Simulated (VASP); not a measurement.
## OsRh: electronic free energy of the static lattice less the lowest against volume, fitted and tested on a withheld row

System: OsRh, 1 Os and 1 Rh in the cell, space group R-3m. It takes the structure of a Materials Project entry for PtRh (space group 166 there), with some of its atoms replaced by other elements, volume scaled by an estimate. From the study “OsRh with LAK: from relaxation to properties”.

Method: LAK; plane waves and PAW (Os, Rh_pv); invented cell; LAK; plane waves and PAW (Os, Rh_pv); invented cell (VASP 6.6.1). Settings shared by all rows: PAW datasets (Os, Rh_pv), PAW release PBE 64, 11×11×11 k-mesh, ENCUT 400 eV, ISMEAR 1, SIGMA 0.2 eV. With an odd electron count and no spin the cell is a metal by construction. All values are for a static lattice at zero temperature.

Each row is one run; the cell is scaled evenly and the fractional positions agree within 0.0002.

The table, with one value held back:

```csv
volume (Å³/atom),electronic free energy of the static lattice less the lowest (meV/atom)
13.441,61.07
13.727,26.94
14.013,7.24
14.299,0.00
14.585,3.93
14.871,?
15.157,40.14
```

Q: Choose a law, fit it, and give the withheld electronic free energy of the static lattice less the lowest (volume = 14.871 Å³/atom).

**Law.** Energy against volume follows the Birch–Murnaghan form, which is a polynomial in the Eulerian strain: third order, a cubic in t = (V/14.299)^(−2/3) − 1. In symbols, E = c0 + c1 t + c2 t² + c3 t³, with electronic free energy of the static lattice less the lowest in meV/atom.

**Fit.** Least squares on 6 rows gives c0 = 0.0043457, c1 = 104.489, c2 = 31122.4 and c3 = 19386.1.

```csv
volume (Å³/atom),t,computed,fit,computed − fit
13.441,0.042116,61.07,61.057,0.013
13.727,0.02759,26.94,26.986,-0.046
14.013,0.013561,7.24,7.193,0.047
14.299,0,0.00,0.004,-0.004
14.585,-0.013116,3.93,3.944,-0.014
15.157,-0.038104,40.14,40.137,0.003
```

The slope vanishes at t = -0.001681, so the minimum lies at V = 14.299 × (1 + t)^(−3/2) = 14.34 Å³/atom. There B = V d²E/dV² = (4/9)(1 + t)² (d²E/dt²) / V = 307 GPa.

Shape and fractional positions are held, so this modulus can lie above that of a cell free to relax.

**Prediction.** At volume = 14.871 Å³/atom, t = -0.02581, so the law predicts 17.707 meV/atom. The computed value is 17.68 meV/atom, 0.027 below the prediction. The row lies between fitted rows, so this is an interpolation. The miss is about equal to the rms residual of the fit, 0.028.

Wall times in the study that this comes from, which may hold more runs than are used here (VASP, SCF, OsRh, 2 atoms, k-mesh 11×11×11, cutoff 400 eV): 7 runs, 2.1 to 3.6 min each, on 1 MPI rank of Intel Xeon 6975P-C (Granite Rapids), shared host.

[Lines on the potential files, build, host, timing and source positions are cut from VASP's logs without a mark.]

[Logs are printed without paths, hosts, clocks, repeated set-up lines and the standing remarks that a program may print on its own settings, such as how far it seeks lower states.]

[Hosts, paths, dates, database ids (printed as entryN), source tags and the programs' standing remarks are cut or masked in the printed files.]

[A measured line is paired with the nearest computed mode of its activity, which favours agreement.]

[In band tables of VASP the shares of atoms and orbitals are scaled to a sum of 1 inside the atoms' spheres.]
